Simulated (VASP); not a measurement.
# WSe₂: convergence, relaxation with set parts of the cell free

WSe₂, sheet, 3 atoms in the cell. PBE, constrained relaxation; PAW potentials Se, W_sv (PBE set). VASP 6.6.1.

Wanted: in-plane lengths a, b within 0.2 %.

The series start from Vacuum (Å): 12; Cutoff ENCUT (eV): 300; k mesh: 6 × 6 × 1; EDIFFG: -0.01. Each series keeps the choices made before it, and each single choice may use up half of a tolerance. Times cover all steps of a run.

## Vacuum (Å)

| Vacuum (Å) | In-plane lengths a, b, largest deviation against the largest value |
|---|---|
| 8 | 0.0054 % |
| 12 | 0.0042 % |
| 16 | 0.0003 % |
| 20 (reference) | 0 % |

Chosen: 8, the loosest value from which every tighter one stays within half of the tolerance.

## Cutoff ENCUT (eV)

| Cutoff ENCUT (eV) | In-plane lengths a, b, largest deviation against the largest value |
|---|---|
| 200 | 1.3 % |
| 250 | 0.19 % |
| 300 | 0.086 % |
| 350 | 0.027 % |
| 400 (reference) | 0 % |

Chosen: 300.

## k mesh

| k mesh | In-plane lengths a, b, largest deviation against the largest value |
|---|---|
| 3 × 3 × 1 | 0.44 % |
| 4 × 4 × 1 | 0.0075 % |
| 6 × 6 × 1 | 0.0006 % |
| 8 × 8 × 1 | 0.0006 % |
| 10 × 10 × 1 (reference) | 0 % |

Chosen: 4 × 4 × 1.

## EDIFFG

| EDIFFG | In-plane lengths a, b, largest deviation against the largest value |
|---|---|
| -0.05 | 0.081 % |
| -0.02 | 0.017 % |
| -0.01 | 0.02 % |
| -0.005 (reference) | 0 % |

Chosen: -0.05.

## All choices together

| Input | In-plane lengths a, b, largest deviation against the largest value |
|---|---|
| cell relaxed without constraints, so the vacuum is free to shrink (naive) | 27 % |
| chosen settings | 0.091 % |
| reference settings throughout | 0 % |

The tolerance is met.

Values of the reference run: In-plane lengths a, b: 3.322, 3.321 Å.

## The input

INCAR.step1:
```
SYSTEM = WSe2
PREC = Accurate ; ENCUT = 300
EDIFF = 1E-7 ; ISMEAR = 1
SIGMA = 0.1 ; LREAL = .False.
LASPH = .True. ; NELM = 100
ALGO = Normal ; LWAVE = .False.
LCHARG = .False. ; IBRION = 2
NSW = 50 ; ISIF = 3
EDIFFG = -0.05 ; POTIM = 0.5
LATTICE_CONSTRAINTS = .TRUE. .TRUE. .FALSE. ; ISYM = 0
KPAR = 2
```

INCAR.step3:
```
SYSTEM = WSe2
PREC = Accurate ; ENCUT = 300
EDIFF = 1E-7 ; ISMEAR = 1
SIGMA = 0.1 ; LREAL = .False.
LASPH = .True. ; NELM = 100
ALGO = Normal ; LWAVE = .False.
LCHARG = .False. ; NSW = 0
ISIF = 2 ; ISYM = 0
KPAR = 2
```

KPOINTS:
```
Automatic mesh
0
Gamma
  4 4 1
  0 0 0
```

POSCAR.step1:
```
WSe2
1.0
   -1.6970900000     -2.9394460000      0.0000000000
    3.3941810000      0.0000000000      0.0000000000
    0.0000000000      0.0000000000     11.3613400000
Se W
2 1
Direct
   -0.0004190000      0.0056460000      0.6479450400
   -0.0010900000     -0.0061320000      0.3520873500
    0.3348420000      0.6671520000      0.4999676200
```

POSCAR.step3:
```
WSe2
1.0
   -1.6606730014     -2.8733215754      0.0000000000
    3.3207345249      0.0003535650      0.0000000000
    0.0000000000      0.0000000000     11.3613400000
Se W
2 1
Direct
    0.9998708741      0.0003278089      0.6478901418
    0.9998340038      0.9995822343      0.3521209631
    0.3336281221      0.6667559568      0.4999889051
```

Commands (each step's output is kept before the next begins):
```
cat potpaw_PBE.64/Se/POTCAR potpaw_PBE.64/W_sv/POTCAR > POTCAR
cp INCAR.step1 INCAR
cp POSCAR.step1 POSCAR
mpirun -np 4 vasp_std > vasp.out
cp CONTCAR POSCAR
mpirun -np 4 vasp_std > vasp.out
# POSCAR: the CONTCAR of the step before
cp INCAR.step3 INCAR
cp POSCAR.step3 POSCAR
mpirun -np 4 vasp_std > vasp.out
```

The chosen input took VASP 6.6.1 19 s on 4 cores (Intel Xeon 6975P-C (Granite Rapids)), a shared host.
